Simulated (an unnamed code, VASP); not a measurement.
# ZrSe2 in two plane-wave programs, part 2 of 2

Wanted: the spread between two codes on one cell, functional and k mesh. The cell is taken from a series of runs on this material, whose earlier steps may have relaxed, scaled, displaced or heated it; both programs get it as it stands.

VASP 6.6.1 and the unnamed code.

So far: Starting point; the unnamed code: zone-centre phonons, PBEsol.

## Step 3: VASP: zone-centre phonons, PBEsol

Level of this step: PBEsol; plane waves and PAW (Zr_sv, Se) (VASP).

The same cell, functional, mesh and smearing now go to VASP, with its own data sets.

Lines of VASP's logs that name or quote its potential files are left out.

Input file INCAR:

```
SYSTEM = ZrSe2
PREC = Accurate
ENCUT = 500
EDIFF = 1E-08
NELM = 120
ISMEAR = 0
SIGMA = 0.02
LREAL = .FALSE.
ALGO = Normal
GGA = PS
NBANDS = 18
LASPH = .TRUE.
LORBIT = 11
LWAVE = .FALSE.
LCHARG = .FALSE.
ISIF = 2
IBRION = 8
GGA_COMPAT = .FALSE.
EFERMI = MIDGAP
KPAR = 2
```

Input file POSCAR:

```
ZrSe2
1.0
    3.7660001901      0.0000000000      0.0000000000
   -1.8830000951      3.2614518353      0.0000000000
    0.0000000000      0.0000000000      6.1500000000
Zr Se
1 2
Direct
    0.0000000000      0.0000000000      0.0000000000
    0.6666666667      0.3333333333      0.7445674044
    0.3333333333      0.6666666667      0.2554325956
```

Input file KPOINTS:

```
Automatic mesh
0
Gamma
12 12 6
0 0 0
```

Potentials, in the order of the species: Zr_sv and Se (PBE family, release 64).

The run is started by

```sh
$ mpirun -np 2 vasp_std
```

Numbers of over 12 decimals in the logs are rounded to 6 here.

The log of the run:

```text
[banner, memory and clock lines left out]
running    2 mpi-ranks, on    1 nodes
 distrk:  each k-point on    1 cores,    2 groups
 distr:  one band on    1 cores,    1 groups

 POSCAR found type information on POSCAR ZrSe
 POSCAR found :  2 types and       3 ions
|                                                                             |
|               ----> ADVICE to this user running VASP <----                  |
|                                                                             |
|     You enforced a specific xc type in the INCAR file but a different       |
|     [... a line on the potential file left out ...]
|     I HOPE YOU KNOW WHAT YOU ARE DOING!                                     |
|                                                                             |

 LDA part: xc-table for (Slater+PW92), standard interpolation
 POSCAR, INCAR and KPOINTS ok, starting setup
 FFT: planning ... GRIDC
 FFT: planning ... GRID_SOFT
 FFT: planning ... GRID
 WAVECAR not read
 entering main loop
       N       E                     dE             d eps       ncg     rms          rms(c)
DAV:   1     0.161884338226E+03    0.16188E+03   -0.11363E+04  3600   0.118E+03
DAV:   2    -0.129318279382E+02   -0.17482E+03   -0.17173E+03  4670   0.277E+02
DAV:   3    -0.221699955661E+02   -0.92382E+01   -0.91913E+01  5860   0.576E+01
DAV:   4    -0.223927791155E+02   -0.22278E+00   -0.22250E+00  5068   0.757E+00
DAV:   5    -0.223971999296E+02   -0.44208E-02   -0.44196E-02  5396   0.874E-01    0.138E+01
DAV:   6    -0.208949905400E+02    0.15022E+01   -0.52637E+00  4086   0.126E+01    0.559E+00
DAV:   7    -0.208185861789E+02    0.76404E-01   -0.44315E-01  4452   0.369E+00    0.267E+00
DAV:   8    -0.208104528375E+02    0.81333E-02   -0.88309E-02  4792   0.174E+00    0.470E-01
DAV:   9    -0.208104165600E+02    0.36278E-04   -0.97701E-03  4176   0.716E-01    0.232E-01
DAV:  10    -0.208105573268E+02   -0.14077E-03   -0.89204E-04  5350   0.228E-01    0.993E-02
DAV:  11    -0.208105296514E+02    0.27675E-04   -0.31314E-05  4462   0.407E-02    0.237E-02
DAV:  12    -0.208105333005E+02   -0.36491E-05   -0.16109E-05  4198   0.250E-02    0.725E-03
DAV:  13    -0.208105335365E+02   -0.23603E-06   -0.61222E-07  4892   0.449E-03    0.290E-03
DAV:  14    -0.208105336646E+02   -0.12813E-06   -0.42873E-07  4160   0.371E-03    0.832E-04
DAV:  15    -0.208105336261E+02    0.38534E-07   -0.25296E-08  4402   0.104E-03    0.443E-04
DAV:  16    -0.208105336507E+02   -0.24597E-07   -0.21631E-09  2414   0.327E-04    0.800E-05
DAV:  17    -0.208105336528E+02   -0.21155E-08   -0.32351E-10  2286   0.124E-04
   1 F= -.20810534E+02 E0= -.20810534E+02  d E =-.165242E-14
 Linear response reoptimize wavefunctions to high precision
DAV:   1    -0.208105336540E+02   -0.12255E-08   -0.83654E-11  2456   0.510E-05
DAV:   2    -0.208105336540E+02   -0.15461E-10   -0.27419E-11  2210   0.248E-05
 Linear response DOF=           4
 Linear response progress:
  Degree of freedom:   1/  4
       N       E                     dE             d eps       ncg     rms          rms(c)
RMM:   1    -0.726720623765E+00   -0.72672E+00    0.31314E+00  9649   0.148E+01
RMM:   2    -0.675124144902E+00    0.51596E-01   -0.21378E-01 13878   0.283E+00    0.219E-01
RMM:   3    -0.677260648073E+00   -0.21365E-02   -0.36849E-02 16551   0.857E-01    0.859E-02
RMM:   4    -0.679677620428E+00   -0.24170E-02   -0.76329E-03 20679   0.292E-01    0.507E-02
RMM:   5    -0.680030845545E+00   -0.35323E-03   -0.59251E-04 20811   0.951E-02    0.194E-02
RMM:   6    -0.679987997873E+00    0.42848E-04   -0.99225E-05 21436   0.439E-02    0.195E-03
RMM:   7    -0.679961827675E+00    0.26170E-04   -0.32715E-05 22006   0.220E-02    0.157E-03
RMM:   8    -0.679968248746E+00   -0.64211E-05   -0.15628E-05 22750   0.130E-02    0.769E-04
RMM:   9    -0.679977027708E+00   -0.87790E-05   -0.85701E-06 22614   0.858E-03    0.140E-04
RMM:  10    -0.679978387437E+00   -0.13597E-05   -0.58692E-06 23311   0.601E-03    0.114E-04
RMM:  11    -0.679978099911E+00    0.28753E-06   -0.49109E-06 23476   0.457E-03    0.194E-04
RMM:  12    -0.679978495303E+00   -0.39539E-06   -0.35105E-06 23038   0.358E-03    0.194E-04
RMM:  13    -0.679979417849E+00   -0.92255E-06   -0.27731E-06 22868   0.293E-03    0.216E-04
RMM:  14    -0.679980226590E+00   -0.80874E-06   -0.20707E-06 22880   0.245E-03    0.223E-04
 first order change of Fermi-energy  -0.41492E-05
 force on displaced ion       1 direction 1 :  -2.608   0.000   0.000
 Linear response progress:
  Degree of freedom:   2/  4
       N       E                     dE             d eps       ncg     rms          rms(c)
RMM:   1    -0.800992583213E+00   -0.80099E+00    0.34368E+00  4014   0.153E+01
RMM:   2    -0.750822551655E+00    0.50170E-01   -0.19576E-01  5746   0.265E+00    0.231E-01
RMM:   3    -0.753100530276E+00   -0.22780E-02   -0.40920E-02  6932   0.811E-01    0.929E-02
RMM:   4    -0.756224140094E+00   -0.31236E-02   -0.10568E-02  8522   0.283E-01    0.658E-02
RMM:   5    -0.756559899689E+00   -0.33576E-03   -0.27844E-04  8385   0.690E-02    0.353E-02
RMM:   6    -0.756624175710E+00   -0.64276E-04   -0.60634E-05  8079   0.379E-02    0.420E-03
RMM:   7    -0.756579084128E+00    0.45092E-04   -0.24298E-05  9128   0.180E-02    0.165E-03
RMM:   8    -0.756591116542E+00   -0.12032E-04   -0.13092E-05  9001   0.908E-03    0.104E-03
RMM:   9    -0.756592815484E+00   -0.16989E-05   -0.49546E-06  9220   0.544E-03    0.200E-04
RMM:  10    -0.756592817430E+00   -0.19462E-08   -0.13932E-05  9450   0.343E-03    0.227E-04
RMM:  11    -0.756592546614E+00    0.27082E-06   -0.83165E-06  9728   0.246E-03    0.238E-04
RMM:  12    -0.756594288694E+00   -0.17421E-05   -0.11459E-05  9246   0.196E-03    0.535E-04
RMM:  13    -0.756589722223E+00    0.45665E-05   -0.10956E-05  8427   0.186E-03    0.199E-04
RMM:  14    -0.756589476006E+00    0.24622E-06   -0.71571E-06  9346   0.128E-03    0.205E-04
[...]
RMM:  20    -0.756590379063E+00    0.18624E-08   -0.23521E-06  9453   0.523E-04    0.880E-06
RMM:  21    -0.756590407078E+00   -0.28014E-07   -0.20761E-06  9237   0.469E-04    0.114E-05
RMM:  22    -0.756590419647E+00   -0.12570E-07   -0.17902E-06  9347   0.422E-04    0.123E-05
RMM:  23    -0.756590417101E+00    0.25463E-08   -0.15395E-06  8827   0.381E-04    0.137E-05
RMM:  24    -0.756590424870E+00   -0.77687E-08   -0.13560E-06  8462   0.346E-04    0.174E-05
RMM:  25    -0.756590426439E+00   -0.15697E-08   -0.12198E-06  8502   0.315E-04    0.174E-05
RMM:  26    -0.756590422345E+00    0.40942E-08   -0.10847E-06  8378   0.288E-04    0.185E-05
RMM:  27    -0.756590428278E+00   -0.59331E-08   -0.93892E-07  7661   0.265E-04    0.206E-05
 first order change of Fermi-energy  -0.10425E-03
 force on displaced ion       1 direction 3 :   0.000  -0.000 -12.436
 Linear response progress:
  Degree of freedom:   3/  4
       N       E                     dE             d eps       ncg     rms          rms(c)
RMM:   1    -0.874873906344E-01   -0.87487E-01   -0.19783E-02 40313   0.131E+00
RMM:   2    -0.806633772379E-01    0.68240E-02   -0.58855E-03 30568   0.370E-01    0.954E-02
RMM:   3    -0.810443973859E-01   -0.38102E-03   -0.98572E-04 33942   0.126E-01    0.544E-02
RMM:   4    -0.815120209506E-01   -0.46762E-03   -0.28190E-04 32765   0.778E-02    0.106E-02
RMM:   5    -0.814895742575E-01    0.22447E-04   -0.86066E-05 36261   0.317E-02    0.545E-03
RMM:   6    -0.815100152996E-01   -0.20441E-04   -0.17242E-05 38936   0.137E-02    0.267E-03
RMM:   7    -0.815171609970E-01   -0.71457E-05   -0.92232E-07 39689   0.620E-03    0.161E-03
RMM:   8    -0.815209509806E-01   -0.37900E-05   -0.58332E-06 40041   0.317E-03    0.412E-04
RMM:   9    -0.815223512294E-01   -0.14002E-05    0.50230E-06 41049   0.156E-03    0.213E-04
RMM:  10    -0.815227131095E-01   -0.36188E-06   -0.13955E-06 41582   0.812E-04    0.438E-05
RMM:  11    -0.815228334864E-01   -0.12038E-06    0.17231E-06 41989   0.429E-04    0.396E-05
RMM:  12    -0.815227603311E-01    0.73155E-07   -0.50791E-07 41974   0.239E-04    0.122E-05
RMM:  13    -0.815227809738E-01   -0.20643E-07    0.36412E-07 42388   0.141E-04    0.100E-05
RMM:  14    -0.815228209358E-01   -0.39962E-07   -0.16689E-07 40881   0.932E-05    0.654E-06
RMM:  15    -0.815228306717E-01   -0.97360E-08    0.12138E-07 41862   0.661E-05    0.189E-06
RMM:  16    -0.815228401139E-01   -0.94422E-08   -0.48808E-08 40843   0.522E-05    0.357E-07
 first order change of Fermi-energy  -0.71816E-05
 force on displaced ion       2 direction 1 :  -3.651  -0.000  -0.000
 Linear response progress:
  Degree of freedom:   4/  4
       N       E                     dE             d eps       ncg     rms          rms(c)
RMM:   1    -0.107237658645E+00   -0.10724E+00   -0.10133E-02  9037   0.131E+00
RMM:   2    -0.994783572279E-01    0.77593E-02   -0.49983E-03  6998   0.352E-01    0.163E-01
RMM:   3    -0.996522964182E-01   -0.17394E-03   -0.76636E-04  7307   0.119E-01    0.111E-01
RMM:   4    -0.998110536745E-01   -0.15876E-03   -0.21739E-04  7868   0.587E-02    0.461E-02
RMM:   5    -0.999222476450E-01   -0.11119E-03   -0.61721E-05  8111   0.326E-02    0.974E-03
RMM:   6    -0.999161238789E-01    0.61238E-05   -0.16892E-05  8597   0.149E-02    0.402E-03
RMM:   7    -0.999125511788E-01    0.35727E-05   -0.22478E-06  8397   0.768E-03    0.117E-03
RMM:   8    -0.999105103332E-01    0.20408E-05    0.11134E-07  8784   0.365E-03    0.516E-04
RMM:   9    -0.999124782079E-01   -0.19679E-05   -0.18605E-06  8739   0.195E-03    0.136E-04
RMM:  10    -0.999125377670E-01   -0.59559E-07    0.24311E-06  9039   0.953E-04    0.527E-05
RMM:  11    -0.999126022239E-01   -0.64457E-07   -0.54945E-07  9005   0.523E-04    0.365E-05
RMM:  12    -0.999125823968E-01    0.19827E-07    0.41570E-07  9132   0.279E-04    0.120E-05
RMM:  13    -0.999125713311E-01    0.11066E-07   -0.19668E-07  8995   0.169E-04    0.161E-05
RMM:  14    -0.999125905052E-01   -0.19174E-07    0.15750E-07  8935   0.104E-04    0.672E-06
RMM:  15    -0.999126008985E-01   -0.10393E-07   -0.86768E-08  9119   0.725E-05    0.390E-06
RMM:  16    -0.999126029913E-01   -0.20928E-08   -0.60639E-09  8791   0.540E-05    0.338E-06
 first order change of Fermi-energy  -0.65603E-01
 force on displaced ion       2 direction 3 :  -0.000   0.000  -8.185
 Linear response finished
```

OUTCAR, selected parts (step 3):

```text
ion  position               nearest neighbor table
   1  0.000  0.000  0.000-   2 2.68   3 2.68   2 2.68   3 2.68   2 2.68   3 2.68
   2  0.667  0.333  0.745-   1 2.68   1 2.68   1 2.68
   3  0.333  0.667  0.255-   1 2.68   1 2.68   1 2.68

  LATTYP: Found a hexagonal cell.
 ALAT       =     3.7660001901
 C/A-ratio  =     1.6330323127

 Subroutine GETGRP returns: Found 12 space group operations
 (whereof 12 operations were pure point group operations)

The static configuration has the point symmetry D_3d.

 Found    100 irreducible k-points:

   k-points           NKPTS =    100   k-points in BZ     NKDIM =    100   number of bands    NBANDS=     18

   dimension x,y,z NGX =    28 NGY =   28 NGZ =   48
   dimension x,y,z NGXF=    56 NGYF=   56 NGZF=   96

   ENCUT  =  500.0 eV  36.75 Ry    6.06 a.u.   6.87  6.87 11.21*2*pi/ulx,y,z

   NELECT =      24.0000    total number of electrons

 k-points in reciprocal lattice and weights: Automatic mesh
   0.00000000  0.00000000  0.00000000       0.001
   0.08333333  0.00000000  0.00000000       0.007
   0.16666667  0.00000000  0.00000000       0.007
   0.25000000  0.00000000  0.00000000       0.007
   0.33333333  0.00000000  0.00000000       0.007
   0.41666667  0.00000000  0.00000000       0.007
   0.50000000  0.00000000  0.00000000       0.003
   0.08333333  0.08333333  0.00000000       0.007
   0.16666667  0.08333333  0.00000000       0.014
[...]
0.33333333  0.25000000  0.50000000       0.014
   0.33333333  0.33333333  0.50000000       0.002

 average (electrostatic) potential at core
       1 -79.7082       2 -53.1227       3 -53.1227

  Total       -0.5151963     -0.5151963      0.0227715      0.0000000      0.0000000     -0.0000000
  in kB      -10.9274006    -10.9274006      0.4829865      0.0000000      0.0000000     -0.0000000
  external PRESSURE =      -7.1239383 kB  Pullay stress =       0.0000000 kB

  energy-cutoff  :      500.00
  volume of cell :       75.54
      direct lattice vectors                 reciprocal lattice vectors
     3.766000190  0.000000000  0.000000000     0.265533709  0.153305959  0.000000000
    -1.883000095  3.261451835  0.000000000     0.000000000  0.306611917  0.000000000
     0.000000000  0.000000000  6.150000000     0.000000000  0.000000000  0.162601626

 POSITION                                       TOTAL-FORCE (eV/Angst)
 -----------------------------------------------------------------------------------
      0.00000      0.00000      0.00000         0.000000      0.000000      0.000000
      1.88300      1.08715      4.57909        -0.000000     -0.000000     -0.027896
     -0.00000      2.17430      1.57091         0.000000      0.000000      0.027896
 -----------------------------------------------------------------------------------
    total drift:                                0.000000      0.000000      0.000000

 Eigenvectors and eigenvalues of the dynamical matrix
 ----------------------------------------------------

   1 f  =    7.250672 THz    45.557318 2PiTHz  241.856396 cm-1    29.986358 meV
             X         Y         Z           dx          dy          dz
      0.000000  0.000000  0.000000    -0.000000   -0.000000   -0.796096
      1.883000  1.087151  4.579090    -0.000000   -0.000000    0.427920
     -0.000000  2.174301  1.570910     0.000000    0.000000    0.427920

   2 f  =    5.605208 THz    35.218562 2PiTHz  186.969621 cm-1    23.181268 meV
             X         Y         Z           dx          dy          dz
      0.000000  0.000000  0.000000    -0.000000    0.000000    0.000000
      1.883000  1.087151  4.579090    -0.000000    0.000000    0.707107
     -0.000000  2.174301  1.570910     0.000000   -0.000000   -0.707107

   3 f  =    4.326757 THz    27.185815 2PiTHz  144.325076 cm-1    17.894021 meV
             X         Y         Z           dx          dy          dz
      0.000000  0.000000  0.000000    -0.000000   -0.000000    0.000000
      1.883000  1.087151  4.579090    -0.414965    0.572542    0.000000
     -0.000000  2.174301  1.570910     0.414965   -0.572542    0.000000

   4 f  =    4.326757 THz    27.185815 2PiTHz  144.325076 cm-1    17.894021 meV
             X         Y         Z           dx          dy          dz
      0.000000  0.000000  0.000000     0.000000   -0.000000    0.000000
      1.883000  1.087151  4.579090     0.572542    0.414965   -0.000000
     -0.000000  2.174301  1.570910    -0.572542   -0.414965    0.000000

   5 f  =    3.296562 THz    20.712909 2PiTHz  109.961468 cm-1    13.633478 meV
             X         Y         Z           dx          dy          dz
      0.000000  0.000000  0.000000    -0.470605    0.649314    0.000000
      1.883000  1.087151  4.579090     0.247911   -0.342054    0.000000
     -0.000000  2.174301  1.570910     0.247911   -0.342054    0.000000

   6 f  =    3.296562 THz    20.712909 2PiTHz  109.961468 cm-1    13.633478 meV
             X         Y         Z           dx          dy          dz
      0.000000  0.000000  0.000000     0.649314    0.470605    0.000000
      1.883000  1.087151  4.579090    -0.342054   -0.247911   -0.000000
     -0.000000  2.174301  1.570910    -0.342054   -0.247911    0.000000

   7 f/i=    0.000619 THz     0.003887 2PiTHz    0.020634 cm-1     0.002558 meV
             X         Y         Z           dx          dy          dz
      0.000000  0.000000  0.000000    -0.000000    0.000000   -0.605171
      1.883000  1.087151  4.579090    -0.000000    0.000000   -0.562925
     -0.000000  2.174301  1.570910    -0.000000    0.000000   -0.562925

   8 f/i=    0.031661 THz     0.198930 2PiTHz    1.056086 cm-1     0.130938 meV
             X         Y         Z           dx          dy          dz
      0.000000  0.000000  0.000000    -0.461543   -0.379341   -0.000000
      1.883000  1.087151  4.579090    -0.438069   -0.360048   -0.000000
     -0.000000  2.174301  1.570910    -0.438069   -0.360048   -0.000000

   9 f/i=    0.031661 THz     0.198930 2PiTHz    1.056086 cm-1     0.130938 meV
             X         Y         Z           dx          dy          dz
      0.000000  0.000000  0.000000     0.379341   -0.461543   -0.000000
      1.883000  1.087151  4.579090     0.360048   -0.438069   -0.000000
     -0.000000  2.174301  1.570910     0.360048   -0.438069   -0.000000

 ELASTIC MODULI CONTR FROM IONIC RELAXATION (kBar)
 Direction    XX          YY          ZZ          XY          YZ          ZX
 --------------------------------------------------------------------------------
 XX        -400.8001   -249.5580   -544.6392      0.0000    218.0401     -0.0000
 YY        -249.5580   -400.8001   -544.6392      0.0000   -218.0401      0.0000
 ZZ        -544.6392   -544.6392   -912.2109      0.0000     -0.0000      0.0000
 XY           0.0000      0.0000      0.0000    -75.6211      0.0000    200.2381
 YZ         218.0401   -218.0401     -0.0000      0.0000   -628.6805      0.0000
 ZX          -0.0000      0.0000      0.0000    200.2381      0.0000   -530.2134
 --------------------------------------------------------------------------------
```

## Step 4: Side by side

Known differences besides the potentials themselves: the data sets hold 44 valence electrons in the unnamed code (on its default PAW (the set named soft_2) files) and 24 in VASP; the cutoff is 420 eV in the unnamed code and 500 eV in VASP; the unnamed code makes its cores anew for this functional, VASP keeps those of its PBE data sets. Total energies have different zeros and are not compared.

Compared:

```csv
quantity,unnamed code,VASP,difference
optical mode 1 to 2 (cm⁻¹),106.8,110.0,-2.86 %
optical mode 3 to 4 (cm⁻¹),143.8,144.3,-0.40 %
optical mode 5 (cm⁻¹),186.5,187.0,-0.24 %
optical mode 6 (cm⁻¹),240.9,241.9,-0.37 %
```

Modes are paired by rising frequency, not by their patterns, so a pair may set unlike modes beside each other; they are those without the splitting of longitudinal modes.

## Step 5: What came out

```
r.m.s. difference of the optical zone-centre modes, each program's sorted by frequency (zone-centre phonons, PBEsol) : 1.9 cm⁻¹
difference in optical mode 1 to 2 (zone-centre phonons, PBEsol)                                                      : -2.9 %
```

What this shows: The r.m.s. difference of the optical zone-centre modes, each program's sorted by frequency is 1.9 cm⁻¹ (zone-centre phonons, PBEsol). The data sets hold unlike numbers of valence electrons (44 in the unnamed code and 24 in VASP), so part of the differences may come from the potentials. Among the rows given in per cent, the largest difference of the zone-centre phonons, PBEsol pair is in optical mode 1 to 2, -2.9 %. Such differences can come from data sets, numerical settings and the points named under the comparisons, not from the functional's error against experiment.

[Lines on the potential files, build, host, timing and source positions are cut from VASP's logs without a mark.]

[Logs are printed without paths, hosts, clocks, repeated set-up lines and the standing remarks that a program may print on its own settings, such as how far it seeks lower states.]

[Hosts, paths, dates, database ids (printed as entryN), source tags and the programs' standing remarks are cut or masked in the printed files.]

[VASP runs that did not converge can be left out without a line of their own.]
